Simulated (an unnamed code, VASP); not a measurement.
# TePd: VASP beside the unnamed code, part 2 of 2

Wanted: the spread between two codes on one cell, functional and k mesh. The cell is taken from a series of VASP runs on this material, whose earlier steps may have relaxed, scaled or displaced it; both programs get it as it stands.

VASP 6.6.1 and the unnamed code.

So far. Step 4 (Comparison): The walks stopped with 0.00 GPa left in the unnamed code and -0.07 GPa in VASP; each walk ends within a tolerance, so the volume difference is uncertain by about these residues over the bulk modulus, most in soft cells.

## 5. The unnamed code: relaxation of cell and atoms, PBEsol, spin-orbit coupling

Level of this step: the unnamed code beside VASP: Kohn-Sham DFT, plane waves, PBEsol, spin-orbit coupling (unnamed code).

The relaxed volume is the usual yardstick between codes: its relative difference is about their pressure difference at one cell divided by the bulk modulus. The cell compared in this pair holds 84.68 Å³, against 88.04 Å³ for the pair before.

The cell is taken from a series of VASP runs on this material, whose earlier steps may have relaxed, scaled or displaced it; both programs get it as it stands.

File input.yaml:

```yaml
crystal:
  lattice:
    - [4.1521, 0.0, 0.0]
    - [-2.07605, 3.5958240791, 0.0]
    - [0.0, 0.0, 5.6719]
  atoms:
    - { symbol: Te, position: [0.6666666667, 0.3333333333, 0.75] }
    - { symbol: Te, position: [0.3333333333, 0.6666666667, 0.25] }
    - { symbol: Pd, position: [0.0, 0.0, 0.5] }
    - { symbol: Pd, position: [0.0, 0.0, 0.0] }
hamiltonian:
  xc: pbesol
  pseudopotentials: { kind: paw_fr }
magnetization:
  noncollinear: true
  spin_orbit: true
kpoints:
  mp_grid: { grid: [8, 8, 6] }
scf:
  occupations: { method: methfessel_paxton, width: 0.15 }
relax:
  f_tol: 0.01
  max_steps: 60
  cell: { stress_tol: 0.05 }
output:
  forces: true
  stress: true
```

Launch:

```sh
$ dft run input.yaml --threads 4 --pin off --max-ram 9216MiB --backend cpu --events-out ev --progress --plain --runs-dir out
```

Numbers of over 12 decimals in the logs are rounded to 6 here.

What it wrote:

```text
[...]
non-collinear run that drives no moment, with spin-orbit: no starting moment large enough to seed its density (crystal.atoms[].spin), no starting occupations that ask for one, no magnetisation constraint and no magnetic field, so the semilocal B_xc is pinned to zero
Crystal: 4 atoms, lattice volume = 84.683 Å³
[...]
--- Relaxed structure (4 steps of the walk, 3 accepted, 1 SCFs on fresh bases) ---
[...]
cell:  # Å, volume = 84.1541 Å³
    - [4.156943, 0, 0]
    - [-2.078472, 3.600018, 0]
    - [0, 0, 5.623371]
  atoms:
    - { symbol: Te, position: [0.666667, 0.333333, 0.75] }
    - { symbol: Te, position: [0.333333, 0.666667, 0.25] }
    - { symbol: Pd, position: [0, 0, 0.5] }
    - { symbol: Pd, position: [0, 0, 0] }
[key lines of the parts left out:]
SCF converged after 6 iterations
Magnetization: |M| = 0.0000 μB,  M = (+0.0000, +0.0000, +0.0000) μB
Free energy (F): -27627.182895 eV
Fermi energy:    14.981121 eV
P = ⅓ Tr σ = 0.0175 GPa (0.175 kbar)
```

Elapsed: 55 s, on 4 threads of Arm Neoverse V1, shared host; peak memory 0.98 GiB; 3.6 min of CPU time.

## 6. VASP: relaxation of cell and atoms, PBEsol, spin-orbit coupling

The same cell, functional, mesh and smearing now go to VASP, with its own data sets and cutoff.

File INCAR:

```
SYSTEM = TePd
PREC = Accurate
ENCUT = 450
EDIFF = 1E-06
NELM = 100
ISMEAR = 1
SIGMA = 0.15
LREAL = .FALSE.
ALGO = Normal
GGA = PS
LNONCOLLINEAR = .TRUE.
MAGMOM = 0 0 0 0 0 0 0 0 0 0 0 0
NBANDS = 44
GGA_COMPAT = .FALSE.
LASPH = .TRUE.
LSORBIT = .TRUE.
LMAXMIX = 4
LORBIT = 11
LWAVE = .FALSE.
LCHARG = .FALSE.
KPAR = 4
IBRION = 2
NSW = 50
ISIF = 3
EDIFFG = -0.01
```

File POSCAR:

```
TePd
1.0
    4.1521000000      0.0000000000      0.0000000000
   -2.0760500000      3.5958240791      0.0000000000
    0.0000000000      0.0000000000      5.6719000000
Te Pd
2 2
Direct
    0.6666666667      0.3333333333      0.7500000000
    0.3333333333      0.6666666667      0.2500000000
    0.0000000000      0.0000000000      0.5000000000
    0.0000000000      0.0000000000      0.0000000000
```

File KPOINTS:

```
Automatic mesh
0
Gamma
8 8 6
0 0 0
```

Potentials, in the order of the species: Te and Pd (PBE family, release 64).

Launch:

```sh
$ mpirun -np 4 vasp_ncl
```

What it wrote:

```text
[banner, memory and clock lines left out]
running    4 mpi-ranks, on    1 nodes
[...]
|                                                                             |
|               ----> ADVICE to this user running VASP <----                  |
|                                                                             |
|     You enforced a specific xc type in the INCAR file but a different       |
|     [... a line on the potential file left out ...]
|     I HOPE YOU KNOW WHAT YOU ARE DOING!                                     |
|                                                                             |

 LDA part: xc-table for (Slater+PW92), standard interpolation
 POSCAR, INCAR and KPOINTS ok, starting setup
[...]
entering main loop
       N       E                     dE             d eps       ncg     rms          rms(c)
DAV:   1     0.166458810059E+03    0.16646E+03   -0.12869E+04  3536   0.115E+03
DAV:   2    -0.122154168223E+02   -0.17867E+03   -0.16857E+03  3932   0.252E+02
DAV:   3    -0.209234333890E+02   -0.87080E+01   -0.84609E+01  4120   0.533E+01
DAV:   4    -0.210766696356E+02   -0.15324E+00   -0.15278E+00  4064   0.736E+00
[...]
DAV:  11    -0.207775384714E+02    0.15814E-03   -0.50788E-04  3740   0.129E-01    0.401E-02
DAV:  12    -0.207775386017E+02   -0.13027E-06   -0.21045E-05  3752   0.271E-02    0.138E-02
DAV:  13    -0.207775391842E+02   -0.58252E-06   -0.90397E-07  2908   0.608E-03
   1 F= -.20777539E+02 E0= -.20777152E+02  d E =-.207775E+02  mag=    -0.0000    -0.0000     0.0000
[... from here on, the cycles between the ionic steps are left out ...]
   2 F= -.20778434E+02 E0= -.20778093E+02  d E =-.894790E-03  mag=    -0.0000    -0.0000     0.0000
   3 F= -.20779416E+02 E0= -.20779058E+02  d E =-.187700E-02  mag=     0.0000     0.0000    -0.0000
   4 F= -.20780127E+02 E0= -.20779764E+02  d E =-.710851E-03  mag=     0.0000    -0.0000     0.0000
   5 F= -.20780230E+02 E0= -.20779867E+02  d E =-.813989E-03  mag=     0.0000    -0.0000     0.0000
[...]
reached required accuracy - stopping structural energy minimisation
```

Parts of OUTCAR (step 6):

```text
  Total       -0.0013606     -0.0013606      0.0062019      0.0000000     -0.0000000      0.0000000
  in kB       -0.0259013     -0.0259013      0.1180672      0.0000000     -0.0000000      0.0000000
  external PRESSURE =       0.0220882 kB  Pullay stress =       0.0000000 kB

 POSITION                                       TOTAL-FORCE (eV/Angst)
 -----------------------------------------------------------------------------------
      2.07891      1.20026      4.21604         0.000000      0.000000      0.000000
     -0.00000      2.40052      1.40535        -0.000000      0.000000     -0.000000
     -0.00000     -0.00000      2.81069        -0.000000      0.000000      0.000000
     -0.00000     -0.00000      0.00000        -0.000000     -0.000000      0.000000
 -----------------------------------------------------------------------------------
    total drift:                               -0.000000      0.000000     -0.000000

  FREE ENERGIE OF THE ION-ELECTRON SYSTEM (eV)
  ---------------------------------------------------
  free  energy   TOTEN  =       -20.7802301783 eV

  energy  without entropy=      -20.7791413584  energy(sigma->0) =      -20.77986724

 magnetization (x)
# of ion       s       p       d       tot
------------------------------------------
    1        0.000   0.000   0.000   0.000
    2        0.000   0.000   0.000   0.000
    3       -0.000   0.000   0.000   0.000
    4       -0.000   0.000   0.000  -0.000
--------------------------------------------------
tot         -0.000   0.000   0.000  -0.000

 magnetization (y)
# of ion       s       p       d       tot
------------------------------------------
    1       -0.000   0.000   0.000  -0.000
    2       -0.000   0.000   0.000  -0.000
    3       -0.000   0.000   0.000  -0.000
    4        0.000  -0.000   0.000  -0.000
--------------------------------------------------
tot         -0.000  -0.000   0.000  -0.000

 magnetization (z)
# of ion       s       p       d       tot
------------------------------------------
    1        0.000   0.000   0.000   0.000
    2        0.000   0.000   0.000   0.000
    3        0.000   0.000  -0.000   0.000
    4        0.000   0.000  -0.000   0.000
--------------------------------------------------
tot          0.000   0.000  -0.000   0.000

[... 1 part as in an earlier step ...]

[... 3 further parts left out ...]
[key lines of the parts left out:]
E-fermi :   9.2023
```

## 7. Differences

What differs besides the data sets and the points named for the pairs above, as far as they apply: spin-orbit coupling enters by fully relativistic files in the unnamed code and inside the spheres in VASP; the data sets hold 68 valence electrons in the unnamed code (fully relativistic PAW (standard-fr) files) and 32 in VASP; the unnamed code makes its cores anew for this functional, VASP keeps those of its PBE data sets. Total energies have different zeros and are not compared.

Both answers:

| quantity | unnamed code | VASP | difference |
| --- | --- | --- | --- |
| volume (Å³) | 84.15 | 84.16 | -0.01 % |
| edge a after relaxation, in the typed setting (Å) | 4.157 | 4.158 | -0.02 % |
| edge c after relaxation, in the typed setting (Å) | 5.623 | 5.621 | +0.04 % |

The walks stopped with 0.02 GPa left in the unnamed code and 0.00 GPa in VASP; each walk ends within a tolerance, so the volume difference is uncertain by about these residues over the bulk modulus, most in soft cells.

## 8. Results

* difference in volume (relaxation of cell and atoms, PBE): 0.061 %
* difference in edge c after relaxation, in the typed setting (relaxation of cell and atoms, PBEsol, spin-orbit coupling): 0.036 %

The difference in volume is 0.061 % (relaxation of cell and atoms, PBE), within the 1.2 % picked in this series as the mark of a large difference, as far as the stopping tolerances let one tell. Such differences can come from data sets, numerical settings and the points named under the comparisons, not from the functional's error against experiment.

[Lines on the potential files, build, host, timing and source positions are cut from VASP's logs without a mark.]

[Logs are printed without paths, hosts, clocks, repeated set-up lines and the standing remarks that a program may print on its own settings, such as how far it seeks lower states.]

[Hosts, paths, dates, database ids (printed as entryN), source tags and the programs' standing remarks are cut or masked in the printed files.]
